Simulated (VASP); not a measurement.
# SrCd (P1) in VASP: a series of runs

SrCd is run at these levels: PBEsol; tasks: single point.

Everything below comes from runs of VASP 6.6.1. Logs are shortened: lines on timing, memory, paths and dates and some standing lists are left out, and cuts for length are marked.

## Step 1: The cell of the first run

The typed cell holds 4 atoms: a = 8.071 Å, b = 4.036 Å, c = 4.036 Å, α = 90.00°, β = 90.00°, γ = 90.00°.

## Step 2: Single point, PBEsol

INCAR

```
SYSTEM = SrCd
  PREC = Accurate
  ENCUT = 520
  EDIFF = 1E-6
  ISMEAR = -1
  SIGMA = 0.08
  LREAL = .False.
  LASPH = .True.
  NELM = 100
  ALGO = Normal
  ISIF = 2
  LWAVE = .False.
  LCHARG = .False.
  GGA = PS
  NBANDS = 30
```

KPOINTS

```
regular mesh
0
Gamma
  3 5 5
  0 0 0
```

POSCAR

```
SrCd
1.0
    8.0712599400      0.0000000000      0.0000000000
    0.0000000000      4.0356299700      0.0000000000
    0.0000000000      0.0000000000      4.0356299700
Sr Cd
2 2
Direct
    0.2444111594      0.5110275261      0.4736467452
    0.7549423566      0.5283591449      0.4616892564
    0.0049149699     -0.0088127505      0.0050859470
    0.4955889204     -0.0218870413      0.0453158494
```

Potentials or basis: VASP PAW PBE potentials, release 64 (Sr_sv, Cd).

On the command line:

```sh
$ cat potpaw_PBE.64/Sr_sv/POTCAR potpaw_PBE.64/Cd/POTCAR > POTCAR
$ mpirun -np 1 vasp_std > vasp.out
```

OUTCAR:

```text
SYSTEM = SrCd
   PREC = Accurate
   ENCUT = 520
   EDIFF = 1E-6
   ISMEAR = -1
   LREAL = .False.
   LASPH = .True.
   NELM = 100
   ISIF = 2
   GGA = PS

 ion  position               nearest neighbor table
   1  0.244  0.511  0.474-   4 3.26   3 3.33   3 3.42   4 3.42   3 3.48   3 3.57   4 3.60   4 3.75
                             2 3.95   2 4.12
   2  0.755  0.528  0.462-   4 3.24   3 3.31   4 3.48   3 3.49   3 3.52   4 3.64   3 3.68   4 3.85
                             1 3.95   1 4.12
   3  0.005  0.991  0.005-   2 3.31   1 3.33   1 3.42   1 3.48   2 3.49   2 3.52   1 3.57   2 3.68

   4  0.496  0.978  0.045-   2 3.24   1 3.26   1 3.42   2 3.48   1 3.60   2 3.64   1 3.75   2 3.85

  LATTYP: Found a simple tetragonal cell.
 ALAT       =     4.0356299700
 C/A-ratio  =     2.0000000000

  Lattice vectors:

 A1 = (   0.0000000000,   4.0356299700,   0.0000000000)
 A2 = (   0.0000000000,   0.0000000000,   4.0356299700)
 A3 = (   8.0712599400,   0.0000000000,   0.0000000000)

Analysis of symmetry for initial positions (statically):
=====================================================================
 Subroutine PRICEL returns:
 Original cell was already a primitive cell.

 Routine SETGRP: Setting up the symmetry group for a
 simple tetragonal supercell.

 Subroutine GETGRP returns: Found  1 space group operations
 (whereof  1 operations were pure point group operations)
 out of a pool of 16 trial point group operations.

The static configuration has the point symmetry C_1 .

Analysis of symmetry for dynamics (positions and initial velocities):
=====================================================================
 Subroutine PRICEL returns:
 Original cell was already a primitive cell.

 Routine SETGRP: Setting up the symmetry group for a
 simple tetragonal supercell.

 Subroutine GETGRP returns: Found  1 space group operations
 (whereof  1 operations were pure point group operations)
 out of a pool of 16 trial point group operations.

The dynamic configuration has the point symmetry C_1 .

 Subroutine INISYM returns: Found  1 space group operations
 (whereof  1 operations are pure point group operations),
 and found     1 'primitive' translations

----------------------------------------------------------------------------------------

                                     Primitive cell

  volume of cell :     131.4510

  direct lattice vectors                    reciprocal lattice vectors
     8.071259940  0.000000000  0.000000000     0.123896394  0.000000000  0.000000000
     0.000000000  4.035629970  0.000000000     0.000000000  0.247792788  0.000000000
     0.000000000  0.000000000  4.035629970     0.000000000  0.000000000  0.247792788

  length of vectors
     8.071259940  4.035629970  4.035629970     0.123896394  0.247792788  0.247792788

  position of ions in fractional coordinates (direct lattice)
     0.244411159  0.511027526  0.473646745
     0.754942357  0.528359145  0.461689256
     0.004914970  0.991187250  0.005085947
     0.495588920  0.978112959  0.045315849

  ion indices of the primitive-cell ions
   primitive index   ion index
                 1           1
                 2           2
                 3           3
                 4           4

----------------------------------------------------------------------------------------

 KPOINTS: regular mesh

Automatic generation of k-mesh.
 Grid dimensions read from file:
 generate k-points for:    3    5    5

 Generating k-lattice:

  Cartesian coordinates                     Fractional coordinates (reciprocal lattice)
     0.041298798  0.000000000  0.000000000     0.333333333  0.000000000  0.000000000
     0.000000000  0.049558558  0.000000000     0.000000000  0.200000000  0.000000000
     0.000000000  0.000000000  0.049558558     0.000000000  0.000000000  0.200000000

  Length of vectors
     0.041298798  0.049558558  0.049558558

  Shift w.r.t. Gamma in fractional coordinates (k-lattice)
     0.000000000  0.000000000  0.000000000

 Subroutine IBZKPT returns following result:
 ===========================================

 Found     38 irreducible k-points:

 Following reciprocal coordinates:
            Coordinates               Weight
  0.000000  0.000000  0.000000      1.000000
  0.333333  0.000000  0.000000      2.000000
  0.000000  0.200000  0.000000      2.000000
  0.000000  0.000000  0.200000      2.000000
  0.333333  0.200000  0.000000      2.000000
  0.333333  0.000000  0.200000      2.000000
[... 16 lines left out ...]
  0.000000 -0.400000  0.200000      2.000000
  0.000000  0.200000  0.400000      2.000000
 [... further k-points ...]
   k-points           NKPTS =     38   k-points in BZ     NKDIM =     38   number of bands    NBANDS=     30
   number of dos      NEDOS =    301   number of ions     NIONS =      4
   total plane-waves  NPLWV =  54000
   dimension x,y,z NGX =    60 NGY =   30 NGZ =   30
   dimension x,y,z NGXF=   120 NGYF=   60 NGZF=   60
   ions per type =               2   2
   NGX,Y,Z   is equivalent  to a cutoff of  12.36, 12.36, 12.36 a.u.
   NGXF,Y,Z  is equivalent  to a cutoff of  24.72, 24.72, 24.72 a.u.
 SYSTEM =  SrCd
   PREC   = accura    normal or accurate (medium, high low for compatibility)
   ISTART =      0    job   : 0-new  1-cont  2-samecut
   ICHARG =      2    charge: 1-file 2-atom 10-const
   ISPIN  =      1    spin polarized calculation?
   LNONCOLLINEAR =      F non collinear calculations
   LSORBIT =      F    spin-orbit coupling
   LASPH  =      T    aspherical Exc in radial PAW
   ENCUT  =  520.0 eV  38.22 Ry    6.18 a.u.  15.01  7.50  7.50*2*pi/ulx,y,z
   NELM   =    100;   NELMIN=  2; NELMDL= -5     # of ELM steps
   EDIFF  = 0.1E-05   stopping-criterion for ELM
   LREAL  =      F    real-space projection
   EDIFFG = 0.1E-04   stopping-criterion for IOM
   NSW    =      0    number of steps for IOM
   IBRION =     -1    ionic relax: 0-MD 1-quasi-New 2-CG
   NFREE  =      0    steps in history (QN), initial steepest desc. (CG)
   ISIF   =      2    stress and relaxation
   ISYM   =      2    0-nonsym 1-usesym 2-fastsym
   POTIM  = 0.5000    time-step for ionic-motion
   TEBEG  =    0.0;   TEEND  =   0.0 temperature during run
   PSTRESS=    0.0 pullay stress
   NELECT =      44.0000    total number of electrons
   NUPDOWN=      -1.0000    fix difference up-down
   EMIN   =  10.00;   EMAX   =-10.00  energy-range for DOS
   EFERMI =   0.00;   METHOD = LEGACY
   ISMEAR =    -1;   SIGMA  =   0.08  broadening in eV -4-tet -1-fermi 0-gaus
   EFERMI_NEDOS =   21; number of points for ismear=-14 and -15
   IALGO  =     38    algorithm
   IMIX   =      4    mixing-type and parameters
     AMIX     =   0.40;   BMIX     =  1.00
     AMIX_MAG =   1.60;   BMIX_MAG =  1.00
  volume/ion in A,a.u.               =      32.86       221.77
  Fermi-wavevector in a.u.,A,eV,Ry     =   1.136679  2.148011 17.579250  1.292038
  Thomas-Fermi vector in A             =   2.273384
   LORBIT       =      0    0 simple, 1 ext, 2 COOP (PROOUT), +10 PAW based schemes
   GGA     = PS    functional components
   LHFCALC =     F    Hartree Fock is set to
   AEXX    =    0.0000 exact exchange contribution
   IVDW    =     0    specifies the selected vdW correction
   LEPSILON=     F    determine dielectric tensor
   LRPA    =     F    only Hartree local field effects (RPA)
 non-spin polarized calculation
  energy-cutoff  :      520.00
  volume of cell :      131.45
 maximum number of plane-waves:      3591
   NGX = 31   NGY = 15   NGZ = 15

 number of electron      44.0000011 magnetization

 Free energy of the ion-electron system (eV)
  ---------------------------------------------------
  ext. energy  EPLUGINS =         0.00000000
  ---------------------------------------------------
  free energy    TOTEN  =        -7.28818458 eV

  energy without entropy =       -7.23951012  energy(sigma->0) =       -7.26384735

 E-fermi :   2.0303     XC(G=0):  -9.1748

 val. band max:        1.9672537762   @ k =   0.3333  -0.4000   0.4000
 cond. band min:       2.1181360900   @ k =   0.0000  -0.4000   0.4000
 fundamental gap:      0.1508823138
 Fermi energy:         2.0302637692

 k-point     1 :       0.0000    0.0000    0.0000
  band No.  band energies     occupation
      1     -33.7138      2.00000
      2     -33.6572      2.00000
      3     -15.8708      2.00000
      4     -15.6808      2.00000
      5     -15.6682      2.00000
      6     -15.6466      2.00000
[... 22 lines left out ...]
     29       6.2132      0.00000
     30       7.1595      0.00000

 k-point     2 :       0.3333    0.0000    0.0000
  band No.  band energies     occupation
      1     -33.7134      2.00000
      2     -33.6577      2.00000
      3     -15.8221      2.00000
      4     -15.6980      2.00000
      5     -15.6798      2.00000
      6     -15.6671      2.00000
[... 22 lines left out ...]
     29       5.5782      0.00000
     30       6.6611      0.00000

 k-point     3 :       0.0000    0.2000    0.0000
  band No.  band energies     occupation
      1     -33.7101      2.00000
      2     -33.6535      2.00000
      3     -15.8582      2.00000
      4     -15.7477      2.00000
      5     -15.6938      2.00000
      6     -15.6682      2.00000
[... 22 lines left out ...]
     29       5.7306      0.00000
     30       6.5869      0.00000

 k-point     4 :       0.0000    0.0000    0.2000
  band No.  band energies     occupation
      1     -33.7101      2.00000
      2     -33.6535      2.00000
      3     -15.8584      2.00000
      4     -15.7482      2.00000
      5     -15.6937      2.00000
      6     -15.6674      2.00000
[... 616 lines left out ...]
     29       5.8129      0.00000
     30       6.2160      0.00000

 k-point    23 :       0.0000   -0.4000    0.2000
  band No.  band energies     occupation
      1     -33.7005      2.00000
      2     -33.6439      2.00000
      3     -15.8532      2.00000
      4     -15.8295      2.00000
      5     -15.7970      2.00000
      6     -15.7263      2.00000
[... 22 lines left out ...]
     29       5.7849      0.00000
     30       6.1804      0.00000

 k-point    24 :       0.0000    0.2000    0.4000
  band No.  band energies     occupation
      1     -33.7005      2.00000
      2     -33.6439      2.00000
      3     -15.8526      2.00000
      4     -15.8297      2.00000
      5     -15.7962      2.00000
      6     -15.7263      2.00000
[... 22 lines left out ...]
     29       5.8082      0.00000
     30       6.2456      0.00000

 [... further k-points ...]
[... 5 lines left out ...]
  --------------------------------------------------------------------------------------
  -------------------------------------------------------------------------------------
  Total       -0.1334094     -0.5890529     -0.7644897     -0.0006267     -0.3944375     -0.0214754
  in kB       -1.6260467     -7.1796104     -9.3179030     -0.0076384     -4.8075608     -0.2617511
  external PRESSURE =      -6.0411867 kB  Pullay stress =       0.0000000 kB

 VOLUME and BASIS-vectors are now :
 -----------------------------------------------------------------------------
  energy-cutoff  :      520.00
  volume of cell :      131.45
      direct lattice vectors                 reciprocal lattice vectors
     8.071259940  0.000000000  0.000000000     0.123896394  0.000000000  0.000000000
     0.000000000  4.035629970  0.000000000     0.000000000  0.247792788  0.000000000
     0.000000000  0.000000000  4.035629970     0.000000000  0.000000000  0.247792788

 POSITION                                       TOTAL-FORCE (eV/Angst)
 -----------------------------------------------------------------------------------
      1.97271      2.06232      1.91146         0.106478     -0.212487      0.388596
      6.09334      2.13226      1.86321        -0.067818     -0.330899      0.436210
      0.03967      4.00006      0.02053        -0.046713      0.224141     -0.287498
      4.00003      3.94730      0.18288         0.008053      0.319245     -0.537308
 -----------------------------------------------------------------------------------
    total drift:                               -0.000154     -0.000585      0.000336

  FREE ENERGIE OF THE ION-ELECTRON SYSTEM (eV)
  ---------------------------------------------------
  free  energy   TOTEN  =        -7.2881845846 eV

  energy  without entropy=       -7.2395101222  energy(sigma->0) =       -7.26384735
```

Wall time 64 s (1 thread of Intel Xeon 6975P-C (Granite Rapids), shared host); peak memory 0.3 GiB.

Results:

| Property | Result |
| --- | --- |
| Free energy | -7.2882 eV |
| Pressure | -0.6 GPa |
| Largest force | 0.625 eV/Å |
| Band gap on the k mesh | zero (bands 22 and 23 overlap by 1.71 eV) |

Forces in eV/Å, atoms in the order of the input:
```
Sr   0.106 -0.212  0.389
Sr  -0.068 -0.331  0.436
Cd  -0.047  0.224 -0.287
Cd   0.008  0.319 -0.537
```

Stress tensor (GPa, compression positive):
```
-0.16  0.00 -0.03
 0.00 -0.72 -0.48
-0.03 -0.48 -0.93
```

Levels at points of the mesh, in eV from the Fermi level:
```tsv
k point	band 20	band 21	band 22	band 23	band 24	band 25
(0.00, 0.00, 0.00)	-3.58	-2.39	1.22	1.32	1.76	2.24
```

Caveat: the PAW data sets were made with another functional, which shifts forces and pressure a little.

## Step 3: Single point, PBEsol

INCAR

```
PREC = Accurate
ENCUT = 520
EDIFF = 1E-6
ISMEAR = -1
SIGMA = 0.08
LREAL = False
LASPH = True
NELM = 100
ALGO = Normal
ISIF = 2
LWAVE = False
LCHARG = True
GGA = PS
LELF = True
LVHAR = True
NBANDS = 30
```

KPOINTS

```
Automatic mesh
0
Gamma
  3 5 5
```

POSCAR

```
SrCd
1.0
    8.0712599400      0.0000000000      0.0000000000
    0.0000000000      4.0356299700      0.0000000000
    0.0000000000      0.0000000000      4.0356299700
Sr Cd
2 2
Direct
    0.2444111594      0.5110272784      0.4736474885
    0.7549424805      0.5283588971      0.4616899998
    0.0049150938     -0.0088122549      0.0050854514
    0.4955887965     -0.0218867936      0.0453153538
```

Potentials or basis: VASP PAW PBE potentials, release 64 (Sr_sv, Cd).

On the command line:

```sh
$ cat potpaw_PBE.64/Sr_sv/POTCAR potpaw_PBE.64/Cd/POTCAR > POTCAR
$ mpirun -np 1 vasp_std > vasp.out
```

Wall time 47 s (1 thread of Intel Xeon 6975P-C (Granite Rapids), shared host); peak memory 0.31 GiB.

The run converged. Its results:

```yaml
Free_energy: -7.2882 eV
Pressure: -0.6 GPa
Largest_force: 0.625 eV/Å
Band_gap_on_the_k_mesh: zero (bands 22 and 23 overlap by 1.71 eV)
```

Forces in eV/Å, atoms in the order of the input:
```
Sr   0.106 -0.212  0.389
Sr  -0.068 -0.331  0.436
Cd  -0.047  0.224 -0.287
Cd   0.008  0.319 -0.537
```

Stress tensor (GPa, compression positive):
```
-0.16  0.00 -0.03
 0.00 -0.72 -0.48
-0.03 -0.48 -0.93
```

Levels at points of the mesh, in eV from the Fermi level:
| k point | band 20 | band 21 | band 22 | band 23 | band 24 | band 25 |
| --- | --- | --- | --- | --- | --- | --- |
| (0.00, 0.00, 0.00) | -3.58 | -2.39 | 1.22 | 1.32 | 1.76 | 2.24 |

Caveat: the PAW data sets were made with another functional, which shifts forces and pressure a little.
